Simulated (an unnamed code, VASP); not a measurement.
# AlCo: VASP beside the unnamed code

One calculation is typed for both programs; each brings its own data sets. How far apart do they land? The cell is taken from a series of runs on this material, whose earlier steps may have relaxed, scaled, displaced or heated it; both programs get it as it stands.

Main program and level: unnamed code; plane waves, with VASP 6.6.1 beside it; PBEsol.

### 1. Starting point

The structure is orthorhombic, space group Cmmm (No. 65). The conventional cell has a = 3.871 Å, b = 3.990 Å, c = 2.870 Å, α = 90.00°, β = 90.00°, γ = 90.00°. Al has 8 Co at 2.41 to 2.46 Å nearest. Co has 8 Al at 2.41 to 2.46 Å nearest. Farther neighbours are not listed.

As a file:

```cif
data_structure
_symmetry_space_group_name_H-M 'Cmmm'
_symmetry_Int_Tables_number 65
_cell_length_a 3.8715
_cell_length_b 3.9901
_cell_length_c 2.8703
_cell_angle_alpha 90.000
_cell_angle_beta 90.000
_cell_angle_gamma 90.000
_cell_volume 44.34
loop_
_atom_site_label
_atom_site_type_symbol
_atom_site_symmetry_multiplicity
_atom_site_Wyckoff_symbol
_atom_site_fract_x
_atom_site_fract_y
_atom_site_fract_z
_atom_site_occupancy
Al1 Al 2 a 0.00000 0.00000 0.00000 1
Co1 Co 2 c 0.50000 0.00000 0.50000 1
```

### 2. VASP: zone-centre phonons, PBEsol

Second derivatives magnify differences that forces hide, and they need a tight electronic threshold.

Lines of VASP's logs that name or quote its potential files are left out.

The input, INCAR:

```
SYSTEM = AlCo
PREC = Accurate
ENCUT = 600
EDIFF = 1E-08
NELM = 120
ISMEAR = 1
SIGMA = 0.2
LREAL = .FALSE.
ALGO = Normal
GGA = PS
NBANDS = 12
LASPH = .TRUE.
LORBIT = 11
LWAVE = .FALSE.
LCHARG = .FALSE.
ISIF = 2
IBRION = 8
GGA_COMPAT = .FALSE.
KPAR = 2
```

The input, POSCAR:

```
AlCo
1.0
    2.7794693527     -0.0419266931      0.0000000000
   -0.0419266931      2.7794693527      0.0000000000
    0.0000000000      0.0000000000      2.8702544565
Al Co
1 1
Direct
    0.0000000000      0.0000000000      0.0000000000
    0.5000000000      0.5000000000      0.5000000000
```

The input, KPOINTS:

```
Automatic mesh
0
Gamma
16 16 16
0 0 0
```

Potentials, in the order of the species: Al and Co (PBE family, release 64).

Command:

```bash
$ mpirun -np 2 vasp_std
```

Numbers of over 12 decimals in the logs are rounded to 6 here.

Log:

```text
[banner, memory and clock lines left out]
running    2 mpi-ranks, on    1 nodes
 distrk:  each k-point on    1 cores,    2 groups
 distr:  one band on    1 cores,    1 groups

 POSCAR found type information on POSCAR AlCo
 POSCAR found :  2 types and       2 ions
|                                                                             |
|               ----> ADVICE to this user running VASP <----                  |
|                                                                             |
|     You enforced a specific xc type in the INCAR file but a different       |
|     [... a line on the potential file left out ...]
|     I HOPE YOU KNOW WHAT YOU ARE DOING!                                     |
|                                                                             |

 LDA part: xc-table for (Slater+PW92), standard interpolation
 POSCAR, INCAR and KPOINTS ok, starting setup
 FFT: planning ... GRIDC
 FFT: planning ... GRID_SOFT
 FFT: planning ... GRID
 WAVECAR not read
 entering main loop
       N       E                     dE             d eps       ncg     rms          rms(c)
DAV:   1     0.390994145149E+02    0.39099E+02   -0.58577E+03 15968   0.119E+03
DAV:   2    -0.132154396120E+02   -0.52315E+02   -0.48214E+02 16192   0.192E+02
DAV:   3    -0.149541311722E+02   -0.17387E+01   -0.17231E+01 19080   0.413E+01
DAV:   4    -0.149813679073E+02   -0.27237E-01   -0.27228E-01 17852   0.462E+00
DAV:   5    -0.149822641343E+02   -0.89623E-03   -0.89620E-03 19256   0.928E-01    0.137E+01
DAV:   6    -0.177180473922E+02   -0.27358E+01   -0.66542E+01 17632   0.112E+02    0.176E+01
DAV:   7    -0.131083180505E+02    0.46097E+01   -0.30754E+01 17748   0.712E+01    0.195E+00
DAV:   8    -0.130754775132E+02    0.32841E-01   -0.20521E-01 17328   0.369E+00    0.116E+00
DAV:   9    -0.130608651875E+02    0.14612E-01   -0.23411E-02 21208   0.194E+00    0.310E-01
DAV:  10    -0.130603682196E+02    0.49697E-03   -0.45798E-04 18188   0.184E-01    0.147E-01
DAV:  11    -0.130603445011E+02    0.23719E-04   -0.26960E-05 19472   0.505E-02    0.101E-02
DAV:  12    -0.130603436160E+02    0.88517E-06   -0.23914E-06 20356   0.163E-02    0.543E-03
DAV:  13    -0.130603435502E+02    0.65744E-07   -0.13246E-07 21920   0.378E-03    0.144E-03
DAV:  14    -0.130603435826E+02   -0.32418E-07   -0.66058E-09 11120   0.656E-04    0.404E-04
DAV:  15    -0.130603435869E+02   -0.43215E-08   -0.90943E-10  9180   0.367E-04
   1 F= -.13060344E+02 E0= -.13060277E+02  d E =-.199483E-03
 Linear response reoptimize wavefunctions to high precision
DAV:   1    -0.130603435922E+02   -0.52901E-08   -0.16128E-10 10220   0.114E-04
DAV:   2    -0.130603435922E+02    0.34106E-12   -0.26916E-11  8820   0.566E-05
 Linear response DOF=           4
 Linear response progress:
  Degree of freedom:   1/  4
       N       E                     dE             d eps       ncg     rms          rms(c)
RMM:   1    -0.591670243602E-02   -0.59167E-02    0.27644E-04 62912   0.618E-01
RMM:   2    -0.559201183193E-02    0.32469E-03   -0.14160E-04 42545   0.221E-01    0.587E-02
RMM:   3    -0.558395751321E-02    0.80543E-05   -0.10473E-04 45714   0.798E-02    0.293E-02
RMM:   4    -0.566250801338E-02   -0.78551E-04   -0.40905E-05 45724   0.478E-02    0.582E-03
RMM:   5    -0.567010770463E-02   -0.75997E-05   -0.25243E-06 47023   0.118E-02    0.224E-03
RMM:   6    -0.567220367542E-02   -0.20960E-05   -0.67729E-08 47834   0.262E-03    0.625E-04
RMM:   7    -0.567208254757E-02    0.12113E-06   -0.15765E-08 46445   0.103E-03    0.563E-04
RMM:   8    -0.567201442479E-02    0.68123E-07   -0.24478E-09 46136   0.486E-04    0.314E-04
RMM:   9    -0.567226529221E-02   -0.25087E-06   -0.30655E-10 50894   0.151E-04    0.474E-05
RMM:  10    -0.567226855405E-02   -0.32618E-08    0.18563E-10 50684   0.476E-05    0.394E-05
 first order change of Fermi-energy   0.35073E-04
 force on displaced ion       1 direction 1 :  -8.257  -1.023   0.000
 Linear response progress:
  Degree of freedom:   2/  4
       N       E                     dE             d eps       ncg     rms          rms(c)
RMM:   1    -0.650330421376E-02   -0.65033E-02    0.30869E-03 35224   0.677E-01
RMM:   2    -0.617758973214E-02    0.32571E-03   -0.86491E-05 23569   0.245E-01    0.650E-02
RMM:   3    -0.615786428133E-02    0.19725E-04   -0.14625E-04 25536   0.930E-02    0.311E-02
RMM:   4    -0.624235341807E-02   -0.84489E-04   -0.51528E-05 25542   0.534E-02    0.631E-03
RMM:   5    -0.625039433876E-02   -0.80409E-05   -0.32643E-06 26138   0.135E-02    0.249E-03
RMM:   6    -0.625205081058E-02   -0.16565E-05   -0.25158E-07 23772   0.522E-03    0.166E-03
RMM:   7    -0.625236509800E-02   -0.31429E-06   -0.46208E-08 23807   0.283E-03    0.630E-04
RMM:   8    -0.625216266698E-02    0.20243E-06   -0.89478E-09 27905   0.775E-04    0.327E-04
RMM:   9    -0.625251939023E-02   -0.35672E-06   -0.10454E-09 27615   0.198E-04    0.949E-06
RMM:  10    -0.625247556982E-02    0.43820E-07   -0.27871E-11 28384   0.661E-05    0.221E-05
RMM:  11    -0.625249161049E-02   -0.16041E-07    0.53462E-11 27772   0.221E-05    0.915E-06
RMM:  12    -0.625249286921E-02   -0.12587E-08    0.20089E-11 28274   0.899E-06    0.270E-06
 first order change of Fermi-energy  -0.68641E-04
 force on displaced ion       1 direction 3 :   0.000   0.000  -8.435
 Linear response progress:
  Degree of freedom:   3/  4
       N       E                     dE             d eps       ncg     rms          rms(c)
RMM:   1    -0.167332756959E+00   -0.16733E+00   -0.10352E-01 41803   0.260E+00
RMM:   2    -0.167169603143E+00    0.16315E-03   -0.27088E-03 42351   0.539E-01    0.169E-01
RMM:   3    -0.167063402403E+00    0.10620E-03   -0.17748E-04 44452   0.113E-01    0.101E-01
RMM:   4    -0.167410777159E+00   -0.34737E-03   -0.24063E-04 47233   0.118E-01    0.752E-03
RMM:   5    -0.167381097090E+00    0.29680E-04   -0.56694E-06 48917   0.250E-02    0.560E-03
RMM:   6    -0.167363993681E+00    0.17103E-04   -0.30720E-07 44235   0.656E-03    0.429E-03
RMM:   7    -0.167328079934E+00    0.35914E-04   -0.15135E-07 40843   0.539E-03    0.345E-04
RMM:   8    -0.167323132917E+00    0.49470E-05   -0.39183E-08 50947   0.175E-03    0.331E-04
RMM:   9    -0.167325478352E+00   -0.23454E-05   -0.54062E-09 49598   0.605E-04    0.431E-05
RMM:  10    -0.167325558113E+00   -0.79761E-07   -0.13286E-09 52757   0.178E-04    0.247E-05
RMM:  11    -0.167325549826E+00    0.82878E-08   -0.12853E-09 52049   0.599E-05    0.665E-06
 first order change of Fermi-energy   0.85222E-03
 force on displaced ion       2 direction 1 :  -8.260  -1.024   0.000
 Linear response progress:
  Degree of freedom:   4/  4
       N       E                     dE             d eps       ncg     rms          rms(c)
RMM:   1    -0.168795138280E+00   -0.16880E+00   -0.10626E-01 23515   0.259E+00
RMM:   2    -0.168282221877E+00    0.51292E-03   -0.26805E-03 23656   0.543E-01    0.168E-01
RMM:   3    -0.168243245632E+00    0.38976E-04   -0.18101E-04 24859   0.111E-01    0.100E-01
RMM:   4    -0.168651612901E+00   -0.40837E-03   -0.20700E-04 26454   0.108E-01    0.786E-03
RMM:   5    -0.168620945133E+00    0.30668E-04   -0.58446E-06 27151   0.255E-02    0.655E-03
RMM:   6    -0.168609299440E+00    0.11646E-04   -0.69767E-07 23843   0.102E-02    0.390E-03
RMM:   7    -0.168572735576E+00    0.36564E-04   -0.18258E-07 27374   0.404E-03    0.285E-04
RMM:   8    -0.168569904259E+00    0.28313E-05   -0.59135E-09 28643   0.784E-04    0.960E-05
RMM:   9    -0.168569282067E+00    0.62219E-06   -0.18944E-09 28568   0.202E-04    0.301E-05
RMM:  10    -0.168569249679E+00    0.32388E-07   -0.41644E-10 29006   0.739E-05    0.126E-05
RMM:  11    -0.168569290999E+00   -0.41319E-07   -0.62833E-10 27769   0.367E-05    0.175E-06
RMM:  12    -0.168569287931E+00    0.30675E-08   -0.57436E-10 29456   0.171E-05    0.119E-06
 first order change of Fermi-energy   0.38727E-02
 force on displaced ion       2 direction 3 :   0.000  -0.000  -8.446
 Linear response finished
```

Parts of OUTCAR (step 2):

```text
ion  position               nearest neighbor table
   1  0.000  0.000  0.000-   2 2.41   2 2.41   2 2.41   2 2.41   2 2.46   2 2.46   2 2.46   2 2.46

  LATTYP: Found a base centered orthorhombic cell.
 ALAT       =     3.8714699568
 B/A-ratio  =     1.0306308966
 C/A-ratio  =     0.7413862147

 Subroutine GETGRP returns: Found  8 space group operations
 (whereof  8 operations were pure point group operations)

The static configuration has the point symmetry D_2h.

 Found    657 irreducible k-points:

   k-points           NKPTS =    657   k-points in BZ     NKDIM =    657   number of bands    NBANDS=     12

   dimension x,y,z NGX =    24 NGY =   24 NGZ =   24
   dimension x,y,z NGXF=    48 NGYF=   48 NGZF=   48

   ENCUT  =  600.0 eV  44.10 Ry    6.64 a.u.   5.55  5.55  5.73*2*pi/ulx,y,z

   NELECT =      12.0000    total number of electrons

 k-points in reciprocal lattice and weights: Automatic mesh
   0.00000000  0.00000000  0.00000000       0.000
   0.06250000  0.00000000  0.00000000       0.001
   0.12500000  0.00000000  0.00000000       0.001
   0.18750000  0.00000000  0.00000000       0.001
   0.25000000  0.00000000  0.00000000       0.001
   0.31250000  0.00000000  0.00000000       0.001
   0.37500000  0.00000000  0.00000000       0.001
   0.43750000  0.00000000  0.00000000       0.001
   0.50000000  0.00000000  0.00000000       0.000
[...]
-0.43750000  0.43750000  0.50000000       0.000
   0.50000000  0.50000000  0.50000000       0.000

 average (electrostatic) potential at core
       1 -68.2901       2 -77.0891

  Total        0.6520662      0.6520662      0.0125513      0.6399238      0.0000000      0.0000000
  in kB       47.1256065     47.1256065      0.9070985     46.2480582      0.0000000      0.0000000
  external PRESSURE =      31.7194372 kB  Pullay stress =       0.0000000 kB

  energy-cutoff  :      600.00
  volume of cell :       22.17
      direct lattice vectors                 reciprocal lattice vectors
     2.779469353 -0.041926693  0.000000000     0.359862788  0.005428323  0.000000000
    -0.041926693  2.779469353  0.000000000     0.005428323  0.359862788  0.000000000
     0.000000000  0.000000000  2.870254457     0.000000000  0.000000000  0.348401166

 POSITION                                       TOTAL-FORCE (eV/Angst)
 -----------------------------------------------------------------------------------
      0.00000      0.00000      0.00000        -0.000000      0.000000      0.000000
      1.36877      1.36877      1.43513         0.000000      0.000000      0.000000
 -----------------------------------------------------------------------------------
    total drift:                                0.000000      0.000000     -0.000000

 Eigenvectors and eigenvalues of the dynamical matrix
 ----------------------------------------------------

   1 f  =   11.070871 THz    69.560334 2PiTHz  369.284506 cm-1    45.785423 meV
             X         Y         Z           dx          dy          dz
      0.000000  0.000000  0.000000     0.585614    0.585614    0.000000
      1.368771  1.368771  1.435127    -0.396303   -0.396303    0.000000

   2 f  =   10.556217 THz    66.326665 2PiTHz  352.117484 cm-1    43.656984 meV
             X         Y         Z           dx          dy          dz
      0.000000  0.000000  0.000000     0.000000    0.000000    0.828064
      1.368771  1.368771  1.435127     0.000000    0.000000   -0.560633

   3 f  =    9.774267 THz    61.413533 2PiTHz  326.034462 cm-1    40.423103 meV
             X         Y         Z           dx          dy          dz
      0.000000  0.000000  0.000000    -0.585618    0.585618    0.000000
      1.368771  1.368771  1.435127     0.396298   -0.396298    0.000000

   4 f/i=    0.000603 THz     0.003790 2PiTHz    0.020119 cm-1     0.002494 meV
             X         Y         Z           dx          dy          dz
      0.000000  0.000000  0.000000     0.396298   -0.396298    0.000000
      1.368771  1.368771  1.435127     0.585618   -0.585618    0.000000

   5 f/i=    0.000778 THz     0.004888 2PiTHz    0.025949 cm-1     0.003217 meV
             X         Y         Z           dx          dy          dz
      0.000000  0.000000  0.000000    -0.396303   -0.396303    0.000000
      1.368771  1.368771  1.435127    -0.585614   -0.585614    0.000000

   6 f/i=    0.002991 THz     0.018791 2PiTHz    0.099758 cm-1     0.012368 meV
             X         Y         Z           dx          dy          dz
      0.000000  0.000000  0.000000     0.000000    0.000000   -0.560633
      1.368771  1.368771  1.435127     0.000000    0.000000   -0.828064

 ELASTIC MODULI CONTR FROM IONIC RELAXATION (kBar)
 Direction    XX          YY          ZZ          XY          YZ          ZX
 --------------------------------------------------------------------------------
 XX           0.0000      0.0000      0.0000      0.0000      0.0000      0.0000
 YY           0.0000      0.0000      0.0000      0.0000      0.0000      0.0000
 ZZ           0.0000      0.0000      0.0000      0.0000      0.0000      0.0000
 XY           0.0000      0.0000      0.0000      0.0000      0.0000      0.0000
 YZ           0.0000      0.0000      0.0000      0.0000      0.0000      0.0000
 ZX           0.0000      0.0000      0.0000      0.0000      0.0000      0.0000
 --------------------------------------------------------------------------------
```

This run has no spin polarisation, so a moment on Co, if there is one, isn't seen.

(Part 1 of 2 ends here.)

[Lines on the potential files, build, host, timing and source positions are cut from VASP's logs without a mark.]

[Logs are printed without paths, hosts, clocks, repeated set-up lines and the standing remarks that a program may print on its own settings, such as how far it seeks lower states.]

[Hosts, paths, dates, database ids (printed as entryN), source tags and the programs' standing remarks are cut or masked in the printed files.]

[VASP runs that did not converge can be left out without a line of their own.]
